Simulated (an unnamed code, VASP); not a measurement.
**K2Te (Fm-3m): VASP beside the unnamed code**

Wanted: the spread between two codes on one cell, functional and k mesh. The cell is taken from a series of runs on this material, whose earlier steps may have relaxed, scaled, displaced or heated it; both programs get it as it stands.

Program: the unnamed code. Level of theory: plane waves, with VASP 6.6.1 beside it; PBEsol. Results are calculated unless marked as measured.

### Step 1. The starting structure

The structure is cubic, space group Fm-3m (No. 225). The conventional cell has a = 8.182 Å, b = 8.182 Å, c = 8.182 Å, α = 90.00°, β = 90.00°, γ = 90.00°. Nearest to K lie 4 Te at 3.54 Å. Nearest to Te lie 8 K at 3.54 Å. Farther neighbours and most contacts between anions are not listed.

### Step 2. The unnamed code: relaxation of cell and atoms, PBEsol

The unnamed code runs on its default PAW (the set named soft_2) files.

The relaxed volume is the usual yardstick between codes: in a stiff, nearly cubic crystal its relative difference is about their pressure difference at one cell divided by the bulk modulus.

Contents of input.yaml:

```yaml
crystal:
  lattice:
    - [0.0, 4.091188, 4.091188]
    - [4.091188, 0.0, 4.091188]
    - [4.091188, 4.091188, 0.0]
  atoms:
    - { symbol: K, position: [0.75, 0.75, 0.75] }
    - { symbol: K, position: [0.25, 0.25, 0.25] }
    - { symbol: Te, position: [0.0, 0.0, 0.0] }
basis:
  ecutwfc: 420
  xc_grid: 2
hamiltonian:
  xc: pbesol
kpoints:
  mp_grid: { grid: [6, 6, 6] }
scf:
  occupations: { method: fermi_dirac, width: 0.01 }
  max_iter: 150
output:
  forces: true
  stress: true
relax:
  f_tol: 0.01
  max_steps: 60
  cell: {}
checkpoint:
  write: "../pbesol.run"
  compress: false
  write_wavefunctions: false
  write_every: 100000
```

On the command line:

```
$ dft run input.yaml --threads 1 --pin off --max-ram 2355MiB --backend cpu --events-out ev --progress --plain --runs-dir out
```

Numbers of over 12 decimals in the logs are rounded to 6 here.

Log:

```text
Engine: dft, x86_64-unknown-linux-gnu
Pseudopotentials: kind: paw
Pseudopotential: K, paw, valence charge 9, recommended cutoff 420 eV (normal), K.paw
Pseudopotential: Te, paw, valence charge 16, recommended cutoff 420 eV (normal), Te.paw
Functional definition: PBEsol
  exchange = pbesol_x
  correlation = pbesol_c
Crystal: 3 atoms, lattice volume = 136.955 Å³
Basis set: ecut = 420 eV, 2685 PW (Γ), exchange–correlation on 80×80×80 points (8 copies of the dense FFT grid, shifted against one another)
Bands: 21, of which v1, the nominal top of the filled ones, is band 17 counted from 1 (16 counted from 0)
Symmetry: 48 space group operations
Space group: Fm-3m (ITA 225), of the structure as read, at distance tolerance 5.2e-5 Å
k-points: 16 of 216
Non-local potential: K, projectors of the file, l = 0: 3, l = 1: 2, l = 2: 2
Non-local potential: Te, projectors of the file, l = 0: 2, l = 1: 2, l = 2: 2, l = 3: 2
PAW form: soft (Blöchl's): semilocal exchange-correlation on the pseudo side does not see the compensation charge
PAW frozen core: K, regenerated for the run's functional, and the local potential with it (the file was generated under x = pbe(κ = 0.804, μ = 0.219515), c = pbe(β = 0.066725))
PAW frozen core: Te, regenerated for the run's functional, and the local potential with it (the file was generated under x = pbe(κ = 0.804, μ = 0.219515), c = pbe(β = 0.066725))
PAW one-centre angular grid: K, 110 points (default); XC on 64 Gauss nodes
PAW one-centre angular grid: Te, 590 points (default); XC on 64 Gauss nodes
Initial density: superposition of atomic densities (neutral atoms: chi_scale 0, normalization atom), corrected by the library's trained network
Initial wavefunctions: pseudopotential atomic-orbital guess
Functional: x = pbesol(κ = 0.804, μ = 0.123457), c = pbesol(β = 0.046)
SCF iter   1: F=—  HF=-9936.571481 eV  |F-HF|=—  |Δ(HF+E_count)|=         —  Δρ=1.75e-3  dr2=3.09e-3  ethr=1.77e-3  ⟨swp⟩=7.1  Hψ=1844  notcnv=0
preconditioner: auto → none  [insulator: Δε(μ)=2.118 eV  Ē_g=13.358 eV  σ=0.010 eV  W_gap=1.00  n_scr=14 (ndim 8)  ℏωp=14.2 eV  f_vac=0.195  D(μ)=0.00/eV (n_scr^D=0)  ε∞_Penn≈2.1]
SCF iter   2: F=—  HF=-9936.569685 eV  |F-HF|=—  |Δ(HF+E_count)|=   1.80e-3  Δρ=7.39e-4  dr2=3.51e-4  ethr=9.10e-6  ⟨swp⟩=2.9  Hψ=740  notcnv=0
SCF iter   3: F=—  HF=-9936.569992 eV  |F-HF|=—  |Δ(HF+E_count)|=   3.07e-4  Δρ=1.87e-4  dr2=3.91e-5  ethr=1.03e-6  ⟨swp⟩=2.9  Hψ=689  notcnv=0
SCF iter   4: F=—  HF=-9936.570041 eV  |F-HF|=—  |Δ(HF+E_count)|=   4.91e-5  Δρ=5.18e-5  dr2=1.22e-5  ethr=1.15e-7  ⟨swp⟩=2.1  Hψ=662  notcnv=0
SCF iter   5: F=—  HF=-9936.570045 eV  |F-HF|=—  |Δ(HF+E_count)|=   4.17e-6  Δρ=1.39e-5  dr2=3.67e-7  ethr=3.60e-8  ⟨swp⟩=2.0  Hψ=400  notcnv=0
SCF iter   6: F=-9936.570046 eV  HF=-9936.570046 eV  |F-HF|=1.03e-7  |Δ(HF+E_count)|=   9.94e-7  Δρ=4.30e-6  dr2=2.81e-8  ethr=2.94e-10  ⟨swp⟩=4.9  Hψ=1127  notcnv=0
SCF 1 converged in 6 iterations: F = -9936.570046 eV  dr2 = 2.81e-8
  greatest PAW one-centre occupation: 0.998 electrons in one spin orbital (limit 2), on the Te atom at site 2 (counted from 0), in its partial waves of l = 2
relax step   1: F+E_penalty+E_count = -9936.57004646 eV  Δ(F+E_penalty+E_count) = +0.000e0 eV  max|allowed force component| = 5.397e-18 eV/Å  Δτ_max = 0.0000 Å  P = -0.441 GPa  Ω = 136.955 Å³  (6 SCF iters, dr2 threshold 1.00e-7 eV, accepted)
[...]
relax step   2: F+E_penalty+E_count = -9936.57435007 eV  Δ(F+E_penalty+E_count) = -4.304e-3 eV  max|allowed force component| = 2.853e-17 eV/Å  Δτ_max = 0.0000 Å  P = -0.261 GPa  Ω = 135.028 Å³  energy of the carried Pulay correction = +7.278e-5 eV  (4 SCF iters, dr2 threshold 3.00e-7 eV, accepted)
[...]
relax step   3: F+E_penalty+E_count = -9936.57655955 eV  Δ(F+E_penalty+E_count) = -2.209e-3 eV  max|allowed force component| = 5.590e-17 eV/Å  Δτ_max = 0.0000 Å  P = +0.016 GPa  Ω = 132.328 Å³  energy of the carried Pulay correction = +1.765e-4 eV  (5 SCF iters, dr2 threshold 1.70e-7 eV, accepted)
[...]
relax step   4: F+E_penalty+E_count = -9936.57638564 eV  Δ(F+E_penalty+E_count) = +1.739e-4 eV  max|allowed force component| = 5.358e-17 eV/Å  Δτ_max = 0.0000 Å  P = +0.016 GPa  Ω = 132.328 Å³  stress off target by 1.59e-2 GPa  SCF on the basis re-selected at this cell (its energy is not comparable with the rows above)  (5 SCF iters)
basis re-selected at this cell: Δ(F+E_penalty+E_count) = +1.739e-4 eV, ΔP = -0.000 GPa vs the last step (what re-selecting the basis moved, of the pressure what is left beyond the Pulay correction that the steps carried, after the strain that the cell walked since its last selection, with what the two solves' SCF thresholds leave and, on support functions, any second-order correction that the steps lacked; it is no m [...]
SCF converged after 5 iterations
Free energy (F): -9936.576386 eV
Harris-Foulkes:  -9936.576386 eV  (|F-HF|=1.09e-11)
Internal energy: -9936.576386 eV  (E = F + TS)
E sigma→0 (E₀):  -9936.576386 eV
Fermi energy:    3.720867 eV
--- Per-component energies (eV) ---
  E_band       = -542.431556
  E_kinetic    = 689.062258
  E_local      = -3065.806296  (includes V_loc(G=0)·N_el)
  E_nonlocal   = -280.065097
  E_hartree    = 1493.357934
  E_xc         = -390.606172
  E_vxc        = -431.927345  (∫ρ·V_xc dr)
  E_paw        = -6109.079747  (= ΣΔE_a)
  E_vpaw       = -440.410731  (= ΣTr[D̂ρ^β])
  E_aug_tail   = -0.000222  (compensation charges beyond the density's cutoff)
  E_ewald      = -2274.029630
  E_core_change = 0.590586  (= ΣΔE_core)
  E_smearing   = -0.000000  (= −TS)
  E_closure    = 0.000000  (closes the sum)
  Σ components = -9936.576386   (vs F -9936.576386, Δ=0.00e0)
--- Forces (eV/Å), atoms counted from 1 ---
  atom   1  K      0.00000000    -0.00000000    -0.00000000
  atom   2  K     -0.00000000     0.00000000     0.00000000
  atom   3  Te     0.00000000     0.00000000     0.00000000
  max |Σ_I F_I| component: 1.62e-17 eV/Å
--- Stress (GPa, compression-positive) ---
        0.015928       0.000000      -0.000000
        0.000000       0.015928      -0.000000
       -0.000000       0.000000       0.015928
  P = ⅓ Tr σ = 0.0159 GPa (0.159 kbar)
--- Relaxed structure (3 steps of the walk, 3 accepted, 1 SCFs on fresh bases) ---
  F+E_penalty+E_count = -9936.57638564 eV   max|allowed force component| = 5.358e-17 eV/Å   (the final SCF, on the basis selected at the relaxed cell)
  cell:  # Å, volume = 132.3278 Å³
    - [0, 4.044583, 4.044583]
    - [4.044583, 0, 4.044583]
    - [4.044583, 4.044583, 0]
  atoms:
    - { symbol: K, position: [0.750000, 0.750000, 0.750000] }
    - { symbol: K, position: [0.25, 0.25, 0.25] }
    - { symbol: Te, position: [0, 0, 0] }
```

Wall time 5.4 s (1 thread of Intel Xeon 6975P-C (Granite Rapids), shared host).

### Step 3. VASP: relaxation of cell and atoms, PBEsol

The same cell, functional, mesh and smearing now go to VASP, with its own data sets.

Lines of VASP's logs that name or quote its potential files are left out.

Contents of INCAR:

```
SYSTEM = K2Te
  PREC = Accurate
  ENCUT = 600
  EDIFF = 1E-7
  ISMEAR = -1
  SIGMA = 0.01
  LREAL = .FALSE.
  LASPH = .TRUE.
  NELM = 80
  ALGO = Normal
  ISIF = 3
  LWAVE = .FALSE.
  LCHARG = .FALSE.
  GGA = PS
  IBRION = 2
  NSW = 80
  EDIFFG = -0.01
```

Contents of POSCAR:

```
K2Te
1.0
    0.0000000000      4.0911880000      4.0911880000
    4.0911880000      0.0000000000      4.0911880000
    4.0911880000      4.0911880000      0.0000000000
K Te
2 1
Direct
    0.7500000000      0.7500000000      0.7500000000
    0.2500000000      0.2500000000      0.2500000000
    0.0000000000      0.0000000000      0.0000000000
```

Contents of KPOINTS:

```
regular mesh
0
G
  6 6 6
  0 0 0
```

Potentials, in the order of the species: K_sv and Te (PBE family, release 64).

On the command line:

```
$ mpirun -np 1 vasp_std > vasp.out
```

Log:

```text
[banner, memory and clock lines left out]
POSCAR found type information on POSCAR K Te
 POSCAR found :  2 types and       3 ions
|                                                                             |
|                                                                             |
|     You enforced a specific xc type in the INCAR file but a different       |
|     [... a line on the potential file left out ...]
|     I HOPE YOU KNOW WHAT YOU ARE DOING!                                     |
|                                                                             |

 LDA part: xc-table for (Slater+PW92), standard interpolation
 POSCAR, INCAR and KPOINTS ok, starting setup
 FFT: planning ... GRIDC
 FFT: planning ... GRID_SOFT
 FFT: planning ... GRID
 WAVECAR not read
 entering main loop
N       E                     dE             d eps       ncg     rms          rms(c)
DAV:   1     0.167609537489E+03    0.16761E+03   -0.11219E+04   512   0.138E+03
DAV:   2     0.603318355231E+01   -0.16158E+03   -0.15871E+03   536   0.338E+02
DAV:   3    -0.869012579470E+01   -0.14723E+02   -0.14700E+02   880   0.858E+01
DAV:   4    -0.941480297357E+01   -0.72468E+00   -0.72420E+00   792   0.150E+01
DAV:   5    -0.943648069084E+01   -0.21678E-01   -0.21677E-01   784   0.198E+00    0.439E+00
DAV:   6    -0.886338917083E+01    0.57309E+00   -0.12616E+00   568   0.362E+00    0.356E+00
DAV:   7    -0.876712050920E+01    0.96269E-01   -0.72025E-01   616   0.262E+00    0.197E+00
DAV:   8    -0.878148257019E+01   -0.14362E-01   -0.86180E-02   640   0.151E+00    0.371E-01
DAV:   9    -0.878064088344E+01    0.84169E-03   -0.15929E-02   872   0.432E-01    0.154E-01
DAV:  10    -0.878307065971E+01   -0.24298E-02   -0.36020E-03   552   0.255E-01    0.266E-02
DAV:  11    -0.878331239868E+01   -0.24174E-03   -0.31399E-04   840   0.723E-02    0.248E-02
DAV:  12    -0.878339221607E+01   -0.79817E-04   -0.14477E-04   568   0.494E-02    0.767E-03
DAV:  13    -0.878339586871E+01   -0.36526E-05   -0.26473E-05   816   0.162E-02    0.949E-03
DAV:  14    -0.878339699219E+01   -0.11235E-05   -0.21342E-06   616   0.783E-03    0.388E-03
DAV:  15    -0.878339727405E+01   -0.28186E-06   -0.71879E-07   560   0.378E-03    0.843E-04
DAV:  16    -0.878339729158E+01   -0.17530E-07   -0.97552E-08   496   0.176E-03
   1 F= -.87833973E+01 E0= -.87833973E+01  d E =-.878340E+01
       N       E                     dE             d eps       ncg     rms          rms(c)
DAV:   1    -0.882548292166E+01   -0.42086E-01   -0.97900E-01   648   0.934E+00    0.125E+00
DAV:   2    -0.879645977195E+01    0.29023E-01   -0.85510E-02   744   0.267E+00    0.546E-01
DAV:   3    -0.878688716748E+01    0.95726E-02   -0.32262E-02   888   0.141E+00    0.436E-01
DAV:   4    -0.878741851464E+01   -0.53135E-03   -0.20605E-03   680   0.299E-01    0.158E-01
DAV:   5    -0.878749071651E+01   -0.72202E-04   -0.16263E-03   960   0.224E-01    0.464E-02
DAV:   6    -0.878750254896E+01   -0.11832E-04   -0.28695E-05   624   0.409E-02    0.224E-02
DAV:   7    -0.878751383198E+01   -0.11283E-04   -0.61276E-06   536   0.193E-02    0.506E-03
DAV:   8    -0.878751344869E+01    0.38328E-06   -0.95699E-07   712   0.719E-03    0.104E-03
DAV:   9    -0.878751339308E+01    0.55616E-07   -0.63413E-08   440   0.147E-03
   2 F= -.87875134E+01 E0= -.87875134E+01  d E =-.411610E-02
       N       E                     dE             d eps       ncg     rms          rms(c)
DAV:   1    -0.881105883020E+01   -0.23545E-01   -0.58190E-01   648   0.723E+00    0.969E-01
DAV:   2    -0.879391922967E+01    0.17140E-01   -0.51067E-02   752   0.207E+00    0.425E-01
DAV:   3    -0.878819017045E+01    0.57291E-02   -0.19378E-02   896   0.109E+00    0.341E-01
DAV:   4    -0.878851608881E+01   -0.32592E-03   -0.10696E-03   672   0.222E-01    0.124E-01
DAV:   5    -0.878855137164E+01   -0.35283E-04   -0.10667E-03   952   0.183E-01    0.341E-02
DAV:   6    -0.878855649203E+01   -0.51204E-05   -0.18810E-05   624   0.321E-02    0.178E-02
DAV:   7    -0.878856378052E+01   -0.72885E-05   -0.43915E-06   592   0.162E-02    0.420E-03
DAV:   8    -0.878856343976E+01    0.34076E-06   -0.45243E-07   632   0.549E-03    0.111E-03
DAV:   9    -0.878856331447E+01    0.12529E-06   -0.94599E-08   384   0.208E-03    0.572E-04
DAV:  10    -0.878856322429E+01    0.90179E-07   -0.75607E-08   408   0.134E-03
   3 F= -.87885632E+01 E0= -.87885632E+01  d E =-.516593E-02
[... lines that VASP prints between these steps are left out, but for these:]
 reached required accuracy - stopping structural energy minimisation
```

OUTCAR, selected parts (step 3):

```text
 ion  position               nearest neighbor table
   1  0.750  0.750  0.750-   3 3.54   3 3.54   3 3.54   3 3.54
   2  0.250  0.250  0.250-   3 3.54   3 3.54   3 3.54   3 3.54
   3  0.000  0.000  0.000-   1 3.54   2 3.54   1 3.54   1 3.54   1 3.54   2 3.54   2 3.54   2 3.54

----------------------------------------------------------------------------------------

  volume of cell :     136.9551

  direct lattice vectors                    reciprocal lattice vectors
     0.000000000  4.091188000  4.091188000    -0.122213890  0.122213890  0.122213890
     4.091188000  0.000000000  4.091188000     0.122213890 -0.122213890  0.122213890
     4.091188000  4.091188000  0.000000000     0.122213890  0.122213890 -0.122213890

 Following reciprocal coordinates:
            Coordinates               Weight
  0.000000  0.000000  0.000000      1.000000
  0.166667  0.000000  0.000000      8.000000
  0.333333  0.000000  0.000000      8.000000
  0.500000  0.000000  0.000000      4.000000
  0.166667  0.166667  0.000000      6.000000
  0.333333  0.166667  0.000000     24.000000
  0.500000  0.166667  0.000000     24.000000
 -0.333333  0.166667  0.000000     24.000000
 -0.166667  0.166667  0.000000     12.000000
  0.333333  0.333333  0.000000      6.000000
  0.500000  0.333333  0.000000     24.000000
 -0.333333  0.333333  0.000000     12.000000
  0.500000  0.500000  0.000000      3.000000
  0.500000  0.333333  0.166667     24.000000
 -0.333333  0.333333  0.166667     24.000000
 -0.333333  0.500000  0.166667     12.000000
   k-points           NKPTS =     16   k-points in BZ     NKDIM =     16   number of bands    NBANDS=     16
   number of dos      NEDOS =    301   number of ions     NIONS =      3
   total plane-waves  NPLWV = 110592
   dimension x,y,z NGX =    48 NGY =   48 NGZ =   48
   dimension x,y,z NGXF=    96 NGYF=   96 NGZF=   96
   ions per type =               2   1
[...]
12      -0.2030      2.00000
     13       3.7979      0.00000
     14       4.4144      0.00000
     15       4.7840      0.00000
     16       4.7840      0.00000

 k-point     5 :       0.1667    0.1667    0.0000
  band No.  band energies     occupation
      1     -29.5132      2.00000
      2     -29.4887      2.00000
      3     -13.1433      2.00000
      4     -13.1433      2.00000
      5     -13.0992      2.00000
      6     -13.0720      2.00000
      7     -13.0148      2.00000
      8     -13.0148      2.00000
      9      -8.7148      2.00000
     10      -0.5682      2.00000
     11      -0.2530      2.00000
     12      -0.2530      2.00000
     13       2.6582      0.00000
     14       4.4563      0.00000
     15       4.9444      0.00000
     16       5.5586      0.00000

 k-point     6 :       0.3333    0.1667    0.0000
  band No.  band energies     occupation
      1     -29.5093      2.00000
      2     -29.4923      2.00000
      3     -13.1473      2.00000
      4     -13.1414      2.00000
      5     -13.1167      2.00000
      6     -13.0650      2.00000
      7     -13.0230      2.00000
      8     -13.0197      2.00000
      9      -8.6561      2.00000
     10      -0.7871      2.00000
     11      -0.2718      2.00000
     12      -0.2324      2.00000
     13       3.3304      0.00000
     14       4.3310      0.00000
     15       5.0574      0.00000
     16       5.0863      0.00000

 k-point     7 :       0.5000    0.1667    0.0000
  band No.  band energies     occupation
      1     -29.5031      2.00000
      2     -29.4982      2.00000
      3     -13.1608      2.00000
      4     -13.1279      2.00000
      5     -13.1225      2.00000
      6     -13.0487      2.00000
      7     -13.0403      2.00000
      8     -13.0335      2.00000
      9      -8.6096      2.00000
     10      -0.8699      2.00000
     11      -0.3462      2.00000
     12      -0.2084      2.00000
     13       3.6917      0.00000
     14       4.2307      0.00000
     15       5.0231      0.00000
     16       5.0896      0.00000

------------------------ aborting loop because EDIFF is reached ----------------------------------------

  FORCE on cell =-STRESS in cart. coord.  units (eV):
  Direction    XX          YY          ZZ          XY          YZ          ZX
  --------------------------------------------------------------------------------------
  augment    -8.93111    -8.93111    -8.93111    -0.00000    -0.00000    -0.00000
  -------------------------------------------------------------------------------------
  Total       -0.0074340     -0.0074340     -0.0074340      0.0000000      0.0000000      0.0000000
  in kB       -0.0895468     -0.0895468     -0.0895468      0.0000000      0.0000000      0.0000000
  external PRESSURE =      -0.0895468 kB  Pullay stress =       0.0000000 kB

 VOLUME and BASIS-vectors are now :
 -----------------------------------------------------------------------------
  energy-cutoff  :      600.00
  volume of cell :      133.01
      direct lattice vectors                 reciprocal lattice vectors
    -0.000000000  4.051510297  4.051510297    -0.123410769  0.123410769  0.123410769
     4.051510297  0.000000000  4.051510297     0.123410769 -0.123410769  0.123410769
     4.051510297  4.051510297 -0.000000000     0.123410769  0.123410769 -0.123410769

 POSITION                                       TOTAL-FORCE (eV/Angst)
 -----------------------------------------------------------------------------------
      6.07727      6.07727      6.07727         0.000000     -0.000000      0.000000
      2.02576      2.02576      2.02576        -0.000000      0.000000     -0.000000
     -0.00000      0.00000      0.00000        -0.000000      0.000000     -0.000000
 -----------------------------------------------------------------------------------
    total drift:                               -0.000000     -0.000000      0.000000

  FREE ENERGIE OF THE ION-ELECTRON SYSTEM (eV)
  ---------------------------------------------------
  free  energy   TOTEN  =        -8.7885632243 eV

  energy  without entropy=       -8.7885632243  energy(sigma->0) =       -8.78856322

 reached required accuracy - stopping structural energy minimisation

[... 9 further parts left out ...]
```

CONTCAR:

```
K2Te
   1.00000000000000
    -0.0000000000000000    4.0515102965072174    4.0515102965072174
     4.0515102965072174    0.0000000000000000    4.0515102965072174
     4.0515102965072174    4.0515102965072174   -0.0000000000000000
  K               Te
     2     1
Direct
     0.7500000000000000    0.7500000000000000    0.7500000000000000
     0.2500000000000000    0.2500000000000000    0.2500000000000000
     0.0000000000000000    0.0000000000000000    0.0000000000000000
```

### Step 4. Differences

Known differences besides the potentials themselves: the data sets hold 34 valence electrons in the unnamed code (on its default PAW (the set named soft_2) files) and 24 in VASP; the cutoff is 420 eV in the unnamed code and 600 eV in VASP; the unnamed code makes its cores anew for this functional, VASP keeps those of its PBE data sets; the unnamed code adds a Pulay correction to the stress that steers its cell, VASP none. Total energies have different zeros and are not compared.

Both answers:

| quantity | unnamed code | VASP | difference |
| --- | --- | --- | --- |
| volume (Å³) | 132.33 | 133.01 | -0.51 % |
| edge a after relaxation, in the typed setting (Å) | 5.720 | 5.730 | -0.17 % |

### Step 5. Results

| Item | Value |
| --- | --- |
| difference in volume (relaxation of cell and atoms, PBEsol) | -0.51 % |

**Reading.** The difference in volume is -0.51 % (relaxation of cell and atoms, PBEsol), within the 1.2 % picked in this series as the mark of a large difference, as far as the stopping tolerances let one tell. The data sets hold unlike numbers of valence electrons (34 in the unnamed code and 24 in VASP), so part of the differences may come from the potentials. Such differences can come from data sets, numerical settings and the points named under the comparisons, not from the functional's error against experiment.

[Lines on the potential files, build, host, timing and source positions are cut from VASP's logs without a mark.]

[Logs are printed without paths, hosts, clocks, repeated set-up lines and the standing remarks that a program may print on its own settings, such as how far it seeks lower states.]

[Hosts, paths, dates, database ids (printed as entryN), source tags and the programs' standing remarks are cut or masked in the printed files.]

[VASP runs that did not converge can be left out without a line of their own.]
